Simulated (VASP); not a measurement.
# MgTl (Pm-3m) in VASP: further runs

One crystal, MgTl, is run at these levels: PBEsol; tasks: single point.

Everything below comes from runs of VASP 6.6.1. Logs are shortened: lines on timing, memory, paths and dates and some standing lists are left out, and cuts for length are marked.

## Step 1: The crystal as given

The structure is cubic, space group Pm-3m (No. 221). Conventional cell: a = 3.623 Å, b = 3.623 Å, c = 3.623 Å, α = 90.00°, β = 90.00°, γ = 90.00°. Mg (site symmetry m-3m) has 8 Tl at 3.14 Å as nearest neighbours. Tl (site symmetry m-3m) is surrounded by 8 Mg at 3.14 Å.

## Step 2: Single point, PBEsol

File INCAR:

```
SYSTEM = MgTl
ALGO = Normal
EDIFF = 1E-7
ENCUT = 520
GGA = PS
ISIF = 2
ISMEAR = 0
LASPH = .True.
LCHARG = .True.
LELF = .True.
LREAL = .False.
LVHAR = .True.
LWAVE = .False.
NBANDS = 14
NELM = 100
PREC = Accurate
SIGMA = 0.1
```

File KPOINTS:

```
k-points
0
Gamma
  12 12 12
  0 0 0
```

File POSCAR:

```
MgTl
1.0
    3.6231461452      0.0000000000      0.0000000000
    0.0000000000      3.6231461452      0.0000000000
    0.0000000000      0.0000000000      3.6231461452
Mg Tl
1 1
Direct
    0.0000000000      0.0000000000      0.0000000000
    0.5000000000      0.5000000000      0.5000000000
```

Potentials or basis: VASP PAW PBE potentials, release 64 (Mg, Tl_d).

Command:

```console
$ cat potpaw_PBE.64/Mg/POTCAR potpaw_PBE.64/Tl_d/POTCAR > POTCAR
$ mpirun -np 1 vasp_std > vasp.out
```

OUTCAR:

```text
SYSTEM = MgTl
   EDIFF = 1E-7
   ENCUT = 520
   GGA = PS
   ISIF = 2
   ISMEAR = 0
   LASPH = .True.
   LREAL = .False.
   NELM = 100
   PREC = Accurate

 ion  position               nearest neighbor table
   1  0.000  0.000  0.000-   2 3.14   2 3.14   2 3.14   2 3.14   2 3.14   2 3.14   2 3.14   2 3.14

   2  0.500  0.500  0.500-   1 3.14   1 3.14   1 3.14   1 3.14   1 3.14   1 3.14   1 3.14   1 3.14

  LATTYP: Found a simple cubic cell.
 ALAT       =     3.6231461452

  Lattice vectors:

 A1 = (   3.6231461452,   0.0000000000,   0.0000000000)
 A2 = (   0.0000000000,   3.6231461452,   0.0000000000)
 A3 = (   0.0000000000,   0.0000000000,   3.6231461452)

Analysis of symmetry for initial positions (statically):
=====================================================================
 Subroutine PRICEL returns:
 Original cell was already a primitive cell.

 Routine SETGRP: Setting up the symmetry group for a
 simple cubic supercell.

 Subroutine GETGRP returns: Found 48 space group operations
 (whereof 48 operations were pure point group operations)
 out of a pool of 48 trial point group operations.

The static configuration has the point symmetry O_h .

Analysis of symmetry for dynamics (positions and initial velocities):
=====================================================================
 Subroutine PRICEL returns:
 Original cell was already a primitive cell.

 Routine SETGRP: Setting up the symmetry group for a
 simple cubic supercell.

 Subroutine GETGRP returns: Found 48 space group operations
 (whereof 48 operations were pure point group operations)
 out of a pool of 48 trial point group operations.

The dynamic configuration has the point symmetry O_h .

 Subroutine INISYM returns: Found 48 space group operations
 (whereof 48 operations are pure point group operations),
 and found     1 'primitive' translations

----------------------------------------------------------------------------------------

                                     Primitive cell

  volume of cell :      47.5617

  direct lattice vectors                    reciprocal lattice vectors
     3.623146145  0.000000000  0.000000000     0.276003219  0.000000000  0.000000000
     0.000000000  3.623146145  0.000000000     0.000000000  0.276003219  0.000000000
     0.000000000  0.000000000  3.623146145     0.000000000  0.000000000  0.276003219

  length of vectors
     3.623146145  3.623146145  3.623146145     0.276003219  0.276003219  0.276003219

  position of ions in fractional coordinates (direct lattice)
     0.000000000  0.000000000  0.000000000
     0.500000000  0.500000000  0.500000000

[... 84 lines left out ...]
   POTIM  = 0.5000    time-step for ionic-motion
   TEBEG  =    0.0;   TEEND  =   0.0 temperature during run
   PSTRESS=    0.0 pullay stress
   NELECT =      15.0000    total number of electrons
   NUPDOWN=      -1.0000    fix difference up-down
   EMIN   =  10.00;   EMAX   =-10.00  energy-range for DOS
   EFERMI =   0.00;   METHOD = LEGACY
   ISMEAR =     0;   SIGMA  =   0.10  broadening in eV -4-tet -1-fermi 0-gaus
   EFERMI_NEDOS =   21; number of points for ismear=-14 and -15
   IALGO  =     38    algorithm
   IMIX   =      4    mixing-type and parameters
     AMIX     =   0.40;   BMIX     =  1.00
     AMIX_MAG =   1.60;   BMIX_MAG =  1.00
  volume/ion in A,a.u.               =      23.78       160.48
  Fermi-wavevector in a.u.,A,eV,Ry     =   1.114344  2.105805 16.895214  1.241763
  Thomas-Fermi vector in A             =   2.250938
   LORBIT       =      0    0 simple, 1 ext, 2 COOP (PROOUT), +10 PAW based schemes
   GGA     = PS    functional components
   LHFCALC =     F    Hartree Fock is set to
   AEXX    =    0.0000 exact exchange contribution
   IVDW    =     0    specifies the selected vdW correction
   LEPSILON=     F    determine dielectric tensor
   LRPA    =     F    only Hartree local field effects (RPA)
 non-spin polarized calculation
 Gauss-broadening in eV      SIGMA  =   0.10
  energy-cutoff  :      520.00
  volume of cell :       47.56
 maximum number of plane-waves:      1328
 NGX is ok and might be reduce to    28
   NGX = 13   NGY = 13   NGZ = 13

 number of electron      14.9999994 magnetization

 Free energy of the ion-electron system (eV)
  ---------------------------------------------------
  ext. energy  EPLUGINS =         0.00000000
  ---------------------------------------------------
  free energy    TOTEN  =        -4.53021889 eV

  energy without entropy =       -4.52739898  energy(sigma->0) =       -4.52880893

 E-fermi :   5.5445     XC(G=0):  -9.8843

 val. band max:        5.4698068610   @ k =   0.5000   0.4167   0.4167
 cond. band min:       5.5541368482   @ k =   0.3333   0.2500   0.2500
 fundamental gap:      0.0843299872
 Fermi energy:         5.5444536369

 k-point     1 :       0.0000    0.0000    0.0000
  band No.  band energies     occupation
      1      -6.2171      2.00000
      2      -6.2171      2.00000
      3      -5.8532      2.00000
      4      -5.8532      2.00000
      5      -5.8532      2.00000
      6      -4.1131      2.00000
      7       7.9866      0.00000
      8       7.9866      0.00000
      9       7.9866      0.00000
     10       9.0626      0.00000
     11      10.8391      0.00000
     12      10.8391      0.00000
     13      19.2957      0.00000
     14      19.2957      0.00000
[... 377 lines left out ...]
      1      -6.1550      2.00000
      2      -6.0803      2.00000
      3      -5.9643      2.00000
      4      -5.9375      2.00000
      5      -5.7585      2.00000
      6      -1.0459      2.00000
      7       2.4965      2.00000
      8       4.1853      2.00000
      9       7.2178      0.00000
     10      11.4364      0.00000
     11      12.9960      0.00000
     12      13.7599      0.00000
     13      14.4125      0.00000
     14      16.3021      0.00000

 [... further k-points ...]
[... 5 lines left out ...]
  --------------------------------------------------------------------------------------
  -------------------------------------------------------------------------------------
  Total       -0.0470853     -0.0470853     -0.0470853      0.0000000     -0.0000000      0.0000000
  in kB       -1.5861292     -1.5861292     -1.5861292      0.0000000     -0.0000000      0.0000000
  external PRESSURE =      -1.5861292 kB  Pullay stress =       0.0000000 kB

 VOLUME and BASIS-vectors are now :
 -----------------------------------------------------------------------------
  energy-cutoff  :      520.00
  volume of cell :       47.56
      direct lattice vectors                 reciprocal lattice vectors
     3.623146145  0.000000000  0.000000000     0.276003219  0.000000000  0.000000000
     0.000000000  3.623146145  0.000000000     0.000000000  0.276003219  0.000000000
     0.000000000  0.000000000  3.623146145     0.000000000  0.000000000  0.276003219

 POSITION                                       TOTAL-FORCE (eV/Angst)
 -----------------------------------------------------------------------------------
      0.00000      0.00000      0.00000         0.000000      0.000000      0.000000
      1.81157      1.81157      1.81157         0.000000      0.000000      0.000000
 -----------------------------------------------------------------------------------
    total drift:                                0.000000      0.000000      0.000000

  FREE ENERGIE OF THE ION-ELECTRON SYSTEM (eV)
  ---------------------------------------------------
  free  energy   TOTEN  =        -4.5302188888 eV

  energy  without entropy=       -4.5273989785  energy(sigma->0) =       -4.52880893
```

stdout:

```text
POSCAR found type information on POSCAR MgTl
 POSCAR found :  2 types and       2 ions
 scaLAPACK will be used
 -----------------------------------------------------------------------------
|                                                                             |
|                                                                             |
|     You enforced a specific xc type in the INCAR file but a different       |
|     I HOPE YOU KNOW WHAT YOU ARE DOING!                                     |
|                                                                             |
 -----------------------------------------------------------------------------

 LDA part: xc-table for (Slater+PW92), standard interpolation
 POSCAR, INCAR and KPOINTS ok, starting setup
 FFT: planning ... GRIDC
 FFT: planning ... GRID_SOFT
 FFT: planning ... GRID
 WAVECAR not read
 entering main loop
```

Run time: 19 s. Hardware: 1 thread of Intel Xeon 6975P-C (Granite Rapids), shared host; peak memory 0.19 GiB.

What came out:

- Free energy: -4.5302 eV
- Pressure: -0.2 GPa
- Band gap on the k mesh: none (metal or under the smearing width)

Caveat: the PAW data sets were made with another functional, which shifts forces and pressure a little.

## Step 3: Single point, PBEsol

This run uses another cell than the first one, of 24.49 Å³/atom, 1.030 times its volume.

File INCAR:

```
  ALGO = Fast
  EDIFF = 1E-6
  ENCUT = 520
  GGA = PS
  ISIF = 2
  ISMEAR = 0
  LASPH = T
  LCHARG = F
  LREAL = F
  LWAVE = F
  NBANDS = 14
  NELM = 80
  PREC = Accurate
  SIGMA = 0.1
```

File KPOINTS:

```
k-points
0
Gamma
  12 12 12
```

File POSCAR:

```
MgTl
1.0
    3.6590212124      0.0000000000      0.0000000000
    0.0000000000      3.6590212124      0.0000000000
    0.0000000000      0.0000000000      3.6590212124
Mg Tl
1 1
Direct
    0.0000000000      0.0000000000      0.0000000000
    0.5000000000      0.5000000000      0.5000000000
```

Potentials or basis: VASP PAW PBE potentials, release 64 (Mg, Tl_d).

Command:

```console
$ cat potpaw_PBE.64/Mg/POTCAR potpaw_PBE.64/Tl_d/POTCAR > POTCAR
$ mpirun -np 1 vasp_std > vasp.out
```

Wall time 19 s (1 thread of Intel Xeon 6975P-C (Granite Rapids), shared host); peak memory 0.19 GiB.

It converged, with:

* Free energy: -4.5244 eV
* Pressure: -1.2 GPa
* Band gap on the k mesh: none (metal or under the smearing width)

Levels at points of the mesh, in eV from the Fermi level:
```tsv
k point	band 4	band 5	band 6	band 7	band 8	band 9	band 10	band 11
(0.00, 0.00, 0.00)	-11.36	-11.36	-9.47	2.41	2.41	2.41	3.28	5.25
(0.50, 0.00, 0.00)	-11.44	-11.35	-7.31	-4.79	4.61	4.61	5.82	6.05
(0.50, 0.50, 0.00)	-11.46	-11.17	-5.46	-2.51	-2.51	-0.26	7.10	8.09
(0.50, 0.50, 0.50)	-11.17	-11.17	-3.71	-0.24	-0.24	-0.24	2.06	2.06
```

Caveat: the PAW data sets were made with another functional, which shifts forces and pressure a little. Spin-orbit coupling is left out, which matters for the levels of Tl.
